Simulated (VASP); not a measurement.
# Yb3Si5 (P-62m) in VASP: notebook

Yb3Si5 is run at these levels: PBEsol; tasks: single point.

Everything below comes from runs of VASP 6.6.1. Logs are shortened: lines on timing, memory, paths and dates and some standing lists are left out, and cuts for length are marked.

## 1. The cell of the first run

It takes space group P-62m (No. 189, hexagonal). The conventional cell has a = 6.419 Å, b = 6.419 Å, c = 4.128 Å, α = 90.00°, β = 90.00°, γ = 120.00°. Within 3.2 Å of Si (site symmetry -6) lie 3 Si at 2.43 Å and 6 Yb at 2.91 Å. Within 3.3 Å of Si (site symmetry m2m) lie 4 Si at 2.43 to 2.83 Å and 6 Yb at 2.93 to 3.20 Å. Within 3.8 Å of Yb (site symmetry m2m) lie 10 Si at 2.91 to 3.20 Å and 4 Yb at 3.55 Å.

## 2. Single point, PBEsol

INCAR

```
PREC = Accurate ; ENCUT = 520
EDIFF = 1E-6 ; ISMEAR = 0
SIGMA = 0.05 ; LREAL = False
LASPH = True ; NELM = 80
ALGO = Normal ; ISIF = 2
LWAVE = False ; LCHARG = True
GGA = PS ; LELF = True
LVHAR = True ; NBANDS = 56
```

KPOINTS

```
Automatic mesh
0
Gamma
  6 6 8
```

POSCAR

```
Yb3Si5
1.0
    6.4185756413      0.0000000000      0.0000000000
   -3.2092878206      5.5586495615      0.0000000000
    0.0000000000      0.0000000000      4.1280763459
Si Yb
5 3
Direct
    0.6666666667      0.3333333333      0.5000000000
    0.3333333333      0.6666666667      0.5000000000
    0.0000000000      0.2544196118      0.5000000000
    0.2544196118      0.0000000000      0.5000000000
    0.7455803882      0.7455803882      0.5000000000
    0.0000000000      0.6355752807      0.0000000000
    0.3644247193      0.3644247193      0.0000000000
    0.6355752807      0.0000000000      0.0000000000
```

Potentials or basis: VASP PAW PBE potentials, release 64 (Si, Yb).

Command:

```bash
$ cat potpaw_PBE.64/Si/POTCAR potpaw_PBE.64/Yb/POTCAR > POTCAR
$ mpirun -np 1 vasp_std > vasp.out
```

OUTCAR:

```text
PREC = Accurate
   ENCUT = 520
   EDIFF = 1E-6
   ISMEAR = 0
   LREAL = False
   LASPH = True
   NELM = 80
   ISIF = 2
   GGA = PS

 ion  position               nearest neighbor table
   1  0.667  0.333  0.500-   3 2.43   4 2.43   5 2.43   8 2.91   8 2.91   6 2.91   6 2.91   7 2.91
                             7 2.91
   2  0.333  0.667  0.500-   4 2.43   3 2.43   5 2.43   6 2.91   6 2.91   8 2.91   8 2.91   7 2.91
                             7 2.91
   3  0.000  0.254  0.500-   1 2.43   2 2.43   4 2.83   5 2.83   7 2.93   7 2.93   8 2.93   8 2.93
                             6 3.20   6 3.20
   4  0.254  0.000  0.500-   2 2.43   1 2.43   3 2.83   5 2.83   7 2.93   7 2.93   6 2.93   6 2.93
                             8 3.20   8 3.20
   5  0.746  0.746  0.500-   1 2.43   2 2.43   3 2.83   4 2.83   8 2.93   8 2.93   6 2.93   6 2.93
                             7 3.20   7 3.20
   6  0.000  0.636  0.000-   2 2.91   2 2.91   1 2.91   1 2.91   5 2.93   5 2.93   4 2.93   4 2.93
                             3 3.20   3 3.20   7 3.55   7 3.55   8 3.55   8 3.55
   7  0.364  0.364  0.000-   2 2.91   2 2.91   1 2.91   1 2.91   4 2.93   4 2.93   3 2.93   3 2.93
                             5 3.20   5 3.20   8 3.55   6 3.55   8 3.55   6 3.55
   8  0.636  0.000  0.000-   1 2.91   1 2.91   2 2.91   2 2.91   5 2.93   5 2.93   3 2.93   3 2.93
                             4 3.20   4 3.20   7 3.55   7 3.55   6 3.55   6 3.55

  LATTYP: Found a hexagonal cell.
 ALAT       =     6.4185756413
 C/A-ratio  =     0.6431452360

  Lattice vectors:

 A1 = (   6.4185756413,   0.0000000000,   0.0000000000)
 A2 = (  -3.2092878206,   5.5586495615,   0.0000000000)
 A3 = (   0.0000000000,   0.0000000000,   4.1280763459)

Analysis of symmetry for initial positions (statically):
=====================================================================
 Subroutine PRICEL returns:
 Original cell was already a primitive cell.

 Routine SETGRP: Setting up the symmetry group for a
 hexagonal supercell.

 Subroutine GETGRP returns: Found 12 space group operations
 (whereof 12 operations were pure point group operations)
 out of a pool of 24 trial point group operations.

The static configuration has the point symmetry D_3h.

Analysis of symmetry for dynamics (positions and initial velocities):
=====================================================================
 Subroutine PRICEL returns:
 Original cell was already a primitive cell.

 Routine SETGRP: Setting up the symmetry group for a
 hexagonal supercell.

 Subroutine GETGRP returns: Found 12 space group operations
 (whereof 12 operations were pure point group operations)
 out of a pool of 24 trial point group operations.

The dynamic configuration has the point symmetry D_3h.

 Subroutine INISYM returns: Found 12 space group operations
 (whereof 12 operations are pure point group operations),
 and found     1 'primitive' translations

----------------------------------------------------------------------------------------

                                     Primitive cell

  volume of cell :     147.2840

  direct lattice vectors                    reciprocal lattice vectors
     6.418575641  0.000000000  0.000000000     0.155797806  0.089949905  0.000000000
    -3.209287821  5.558649562  0.000000000     0.000000000  0.179899810  0.000000000
     0.000000000  0.000000000  4.128076346     0.000000000  0.000000000  0.242243582

  length of vectors
     6.418575641  6.418575641  4.128076346     0.179899810  0.179899810  0.242243582

  position of ions in fractional coordinates (direct lattice)
     0.666666667  0.333333333  0.500000000
     0.333333333  0.666666667  0.500000000
     0.000000000  0.254419612  0.500000000
     0.254419612  0.000000000  0.500000000
     0.745580388  0.745580388  0.500000000
     0.000000000  0.635575281  0.000000000
     0.364424719  0.364424719  0.000000000
     0.635575281  0.000000000  0.000000000

  ion indices of the primitive-cell ions
   primitive index   ion index
                 1           1
                 2           2
                 3           3
                 4           4
                 5           5
                 6           6
                 7           7
                 8           8

----------------------------------------------------------------------------------------

 KPOINTS: Automatic mesh

Automatic generation of k-mesh.
 Grid dimensions read from file:
 generate k-points for:    6    6    8

 Generating k-lattice:

  Cartesian coordinates                     Fractional coordinates (reciprocal lattice)
     0.025966301  0.014991651  0.000000000     0.166666667  0.000000000  0.000000000
     0.000000000  0.029983302  0.000000000     0.000000000  0.166666667  0.000000000
     0.000000000  0.000000000  0.030280448     0.000000000  0.000000000  0.125000000

  Length of vectors
     0.029983302  0.029983302  0.030280448

  Shift w.r.t. Gamma in fractional coordinates (k-lattice)
     0.000000000  0.000000000  0.000000000

 Subroutine IBZKPT returns following result:
 ===========================================

 Found     35 irreducible k-points:

 Following reciprocal coordinates:
            Coordinates               Weight
  0.000000  0.000000  0.000000      1.000000
  0.166667 -0.000000  0.000000      6.000000
  0.333333 -0.000000  0.000000      6.000000
  0.500000 -0.000000  0.000000      3.000000
  0.166667  0.166667  0.000000      6.000000
  0.333333  0.166667  0.000000     12.000000
[... 16 lines left out ...]
  0.166667 -0.000000  0.375000     12.000000
  0.333333 -0.000000  0.375000     12.000000
 [... further k-points ...]
   k-points           NKPTS =     35   k-points in BZ     NKDIM =     35   number of bands    NBANDS=     56
   number of dos      NEDOS =    301   number of ions     NIONS =      8
   total plane-waves  NPLWV =  73728
   dimension x,y,z NGX =    48 NGY =   48 NGZ =   32
   dimension x,y,z NGXF=    96 NGYF=   96 NGZF=   64
   ions per type =               5   3
   NGX,Y,Z   is equivalent  to a cutoff of  12.43, 12.43, 12.89 a.u.
   NGXF,Y,Z  is equivalent  to a cutoff of  24.86, 24.86, 25.77 a.u.
 SYSTEM =  unknown system
   PREC   = accura    normal or accurate (medium, high low for compatibility)
   ISTART =      0    job   : 0-new  1-cont  2-samecut
   ICHARG =      2    charge: 1-file 2-atom 10-const
   ISPIN  =      1    spin polarized calculation?
   LNONCOLLINEAR =      F non collinear calculations
   LSORBIT =      F    spin-orbit coupling
   LASPH  =      T    aspherical Exc in radial PAW
   ENCUT  =  520.0 eV  38.22 Ry    6.18 a.u.  11.93 11.93  7.68*2*pi/ulx,y,z
   NELM   =     80;   NELMIN=  2; NELMDL= -5     # of ELM steps
   EDIFF  = 0.1E-05   stopping-criterion for ELM
   LREAL  =      F    real-space projection
   EDIFFG = 0.1E-04   stopping-criterion for IOM
   NSW    =      0    number of steps for IOM
   IBRION =     -1    ionic relax: 0-MD 1-quasi-New 2-CG
   NFREE  =      0    steps in history (QN), initial steepest desc. (CG)
   ISIF   =      2    stress and relaxation
   ISYM   =      2    0-nonsym 1-usesym 2-fastsym
   POTIM  = 0.5000    time-step for ionic-motion
   TEBEG  =    0.0;   TEEND  =   0.0 temperature during run
   PSTRESS=    0.0 pullay stress
   NELECT =      92.0000    total number of electrons
   NUPDOWN=      -1.0000    fix difference up-down
   EMIN   =  10.00;   EMAX   =-10.00  energy-range for DOS
   EFERMI =   0.00;   METHOD = LEGACY
   ISMEAR =     0;   SIGMA  =   0.05  broadening in eV -4-tet -1-fermi 0-gaus
   EFERMI_NEDOS =   21; number of points for ismear=-14 and -15
   IALGO  =     38    algorithm
   IMIX   =      4    mixing-type and parameters
     AMIX     =   0.40;   BMIX     =  1.00
     AMIX_MAG =   1.60;   BMIX_MAG =  1.00
  volume/ion in A,a.u.               =      18.41       124.24
  Fermi-wavevector in a.u.,A,eV,Ry     =   1.399433  2.644546 26.645835  1.958414
  Thomas-Fermi vector in A             =   2.522493
   LORBIT       =      0    0 simple, 1 ext, 2 COOP (PROOUT), +10 PAW based schemes
   GGA     = PS    functional components
   LHFCALC =     F    Hartree Fock is set to
   AEXX    =    0.0000 exact exchange contribution
   IVDW    =     0    specifies the selected vdW correction
   LEPSILON=     F    determine dielectric tensor
   LRPA    =     F    only Hartree local field effects (RPA)
 non-spin polarized calculation
 Gauss-broadening in eV      SIGMA  =   0.05
  energy-cutoff  :      520.00
  volume of cell :      147.28
 maximum number of plane-waves:      3984
 NGX is ok and might be reduce to    48
   NGX = 23   NGY = 23   NGZ = 15

 number of electron      91.9999959 magnetization

 Free energy of the ion-electron system (eV)
  ---------------------------------------------------
  ext. energy  EPLUGINS =         0.00000000
  ---------------------------------------------------
  free energy    TOTEN  =       -45.58838594 eV

  energy without entropy =      -45.57956711  energy(sigma->0) =      -45.58397653

 E-fermi :   5.6613     XC(G=0): -11.2704

 val. band max:        5.6535702038   @ k =   0.5000  -0.0000   0.3750
 cond. band min:       5.6800810046   @ k =   0.3333   0.3333   0.1250
 fundamental gap:      0.0265108008
 Fermi energy:         5.6612811609

 k-point     1 :       0.0000    0.0000    0.0000
  band No.  band energies     occupation
      1     -45.4619      2.00000
      2     -45.4448      2.00000
      3     -45.4448      2.00000
      4     -17.9103      2.00000
      5     -17.8453      2.00000
      6     -17.8089      2.00000
[... 48 lines left out ...]
     55      10.2139      0.00000
     56      10.2752      0.00000

 k-point     2 :       0.1667   -0.0000    0.0000
  band No.  band energies     occupation
      1     -45.4607      2.00000
      2     -45.4457      2.00000
      3     -45.4450      2.00000
      4     -17.9188      2.00000
      5     -17.8405      2.00000
      6     -17.8215      2.00000
[... 48 lines left out ...]
     55       9.9989      0.00000
     56      10.0016      0.00000
[... 1237 lines left out ...]
     55       9.6493      0.00000
     56       9.8676      0.00000

 k-point    24 :       0.3333   -0.0000    0.3750
  band No.  band energies     occupation
      1     -45.4565      2.00000
      2     -45.4471      2.00000
      3     -45.4442      2.00000
      4     -17.9286      2.00000
      5     -17.9011      2.00000
      6     -17.8739      2.00000
[... 48 lines left out ...]
     55       9.6467      0.00000
     56      10.0364      0.00000

 [... further k-points ...]

------------------------ aborting loop because EDIFF is reached ----------------------------------------

  FORCE on cell =-STRESS in cart. coord.  units (eV):
  Direction    XX          YY          ZZ          XY          YZ          ZX
  --------------------------------------------------------------------------------------
  -------------------------------------------------------------------------------------
  Total       -0.2042093     -0.2042093     -0.2461891     -0.0000000     -0.0000000      0.0000000
  in kB       -2.2214191     -2.2214191     -2.6780806     -0.0000000     -0.0000000      0.0000000
  external PRESSURE =      -2.3736396 kB  Pullay stress =       0.0000000 kB

 VOLUME and BASIS-vectors are now :
 -----------------------------------------------------------------------------
  energy-cutoff  :      520.00
  volume of cell :      147.28
      direct lattice vectors                 reciprocal lattice vectors
     6.418575641  0.000000000  0.000000000     0.155797806  0.089949905  0.000000000
    -3.209287821  5.558649562  0.000000000     0.000000000  0.179899810  0.000000000
     0.000000000  0.000000000  4.128076346     0.000000000  0.000000000  0.242243582

 POSITION                                       TOTAL-FORCE (eV/Angst)
 -----------------------------------------------------------------------------------
      3.20929      1.85288      2.06404         0.000000      0.000000     -0.000000
     -0.00000      3.70577      2.06404        -0.000000      0.000000     -0.000000
     -0.81651      1.41423      2.06404        -0.000234      0.000405     -0.000000
      1.63301      0.00000      2.06404         0.000468      0.000000     -0.000000
      2.39278      4.14442      2.06404        -0.000234     -0.000405     -0.000000
     -2.03974      3.53294      0.00000         0.000132     -0.000229     -0.000000
      1.16954      2.02571      0.00000         0.000132      0.000229      0.000000
      4.07949      0.00000      0.00000        -0.000264      0.000000      0.000000
 -----------------------------------------------------------------------------------
    total drift:                                0.000000      0.000000     -0.000000

  FREE ENERGIE OF THE ION-ELECTRON SYSTEM (eV)
  ---------------------------------------------------
  free  energy   TOTEN  =       -45.5883859447 eV

  energy  without entropy=      -45.5795671081  energy(sigma->0) =      -45.58397653
```

Wall time 17 min (1 thread of Intel Xeon Platinum 8259CL at 2.50GHz (Skylake/Cascade Lake), shared host); peak memory 0.4 GiB.

What came out:

```yaml
Free_energy: -45.5884 eV
Pressure: -0.2 GPa
Band_gap_on_the_k_mesh: zero (bands 46 and 47 overlap by 1.39 eV)
```

Caveat: the PAW data sets were made with another functional, which shifts forces and pressure a little; spin-orbit coupling is left out, which moves the levels of the heavy elements. Spin polarisation is off, so any magnetic state and its effect on volume and gap are missing.

## 3. Single point, PBEsol

INCAR

```
SYSTEM = Yb3Si5
  ALGO = Normal
  EDIFF = 1E-7
  ENCUT = 520
  GGA = PS
  ISIF = 2
  ISMEAR = 0
  LASPH = .True.
  LCHARG = .False.
  LREAL = Auto
  LWAVE = .False.
  NBANDS = 156
  NELM = 80
  PREC = Accurate
  SIGMA = 0.05
```

KPOINTS

```
k-points
0
Gamma
  3 3 3
  0 0 0
```

POSCAR

```
Yb3Si5
1.0
   -3.2092878207     -5.5586495615     -4.1280763459
   -3.2092878206      5.5586495615     -4.1280763459
    6.4185756413      0.0000000000     -4.1280763459
Si Yb
15 9
Direct
    0.1666666667      0.5000000000      0.8333333333
    0.8333333333      0.1666666667      0.5000000000
    0.5000000000      0.8333333333      0.1666666667
    0.1666666667      0.8333333333      0.5000000000
    0.8333333333      0.5000000000      0.1666666667
    0.5000000000      0.1666666667      0.8333333333
    0.4151934627      0.6696130745      0.4151934627
    0.0818601294      0.3362797412      0.0818601294
    0.7485267961      0.0029464079      0.7485267961
    0.4151934627      0.4151934627      0.6696130745
    0.0818601294      0.0818601294      0.3362797412
    0.7485267961      0.7485267961      0.0029464079
    0.0029464079      0.7485267961      0.7485267961
    0.6696130745      0.4151934627      0.4151934627
    0.3362797412      0.0818601294      0.0818601294
    0.4548082398      0.0903835205      0.4548082398
    0.1214749064      0.7570501871      0.1214749064
    0.7881415731      0.4237168538      0.7881415731
    0.4237168538      0.7881415731      0.7881415731
    0.0903835205      0.4548082398      0.4548082398
    0.7570501871      0.1214749064      0.1214749064
    0.4548082398      0.4548082398      0.0903835205
    0.1214749064      0.1214749064      0.7570501871
    0.7881415731      0.7881415731      0.4237168538
```

Potentials or basis: VASP PAW PBE potentials, release 64 (Si, Yb).

Command:

```bash
$ cat potpaw_PBE.64/Si/POTCAR potpaw_PBE.64/Yb/POTCAR > POTCAR
$ mpirun -np 1 vasp_std > vasp.out
```

It took 64 min on 1 thread of Intel Xeon Platinum 8259CL at 2.50GHz (Skylake/Cascade Lake), shared host; peak memory 0.67 GiB.

The run converged. Its results:

```yaml
Free_energy: -136.7335 eV
Pressure: 0.2 GPa
Largest_force: 0.023 eV/Å
Band_gap_on_the_k_mesh: zero (bands 138 and 139 overlap by 0.17 eV)
```

Forces in eV/Å, atoms in the order of the input:
```
Si   0.000  0.000 -0.018
Si   0.000  0.000 -0.018
Si   0.000  0.000 -0.018
Si   0.000  0.000 -0.018
Si   0.000  0.000 -0.018
Si   0.000  0.000 -0.018
Si  -0.008  0.013  0.017
Si  -0.008  0.013  0.017
Si  -0.008  0.013  0.017
Si   0.015  0.000  0.017
Si   0.015  0.000  0.017
Si   0.015  0.000  0.017
Si  -0.008 -0.013  0.017
Si  -0.008 -0.013  0.017
Si  -0.008 -0.013  0.017
Yb  -0.005  0.009 -0.005
Yb  -0.005  0.009 -0.005
Yb  -0.005  0.009 -0.005
Yb  -0.005 -0.009 -0.005
Yb  -0.005 -0.009 -0.005
Yb  -0.005 -0.009 -0.005
Yb   0.010  0.000 -0.005
Yb   0.010  0.000 -0.005
Yb   0.010  0.000 -0.005
```

Levels at points of the mesh, in eV from the Fermi level:
```csv
k point,band 134,band 135,band 136,band 137,band 138,band 139,band 140,band 141,band 142,band 143
"(0.00, 0.00, 0.00)",-0.16,-0.16,-0.16,-0.16,-0.16,-0.16,-0.04,-0.04,0.58,0.87
```

Caveat: the PAW data sets were made with another functional, which shifts forces and pressure a little; spin-orbit coupling is left out, which moves the levels of the heavy elements. Spin polarisation is off, so any magnetic state and its effect on volume and gap are missing.

The gap in the log of VASP goes by the Fermi energy; the results here count the filled bands.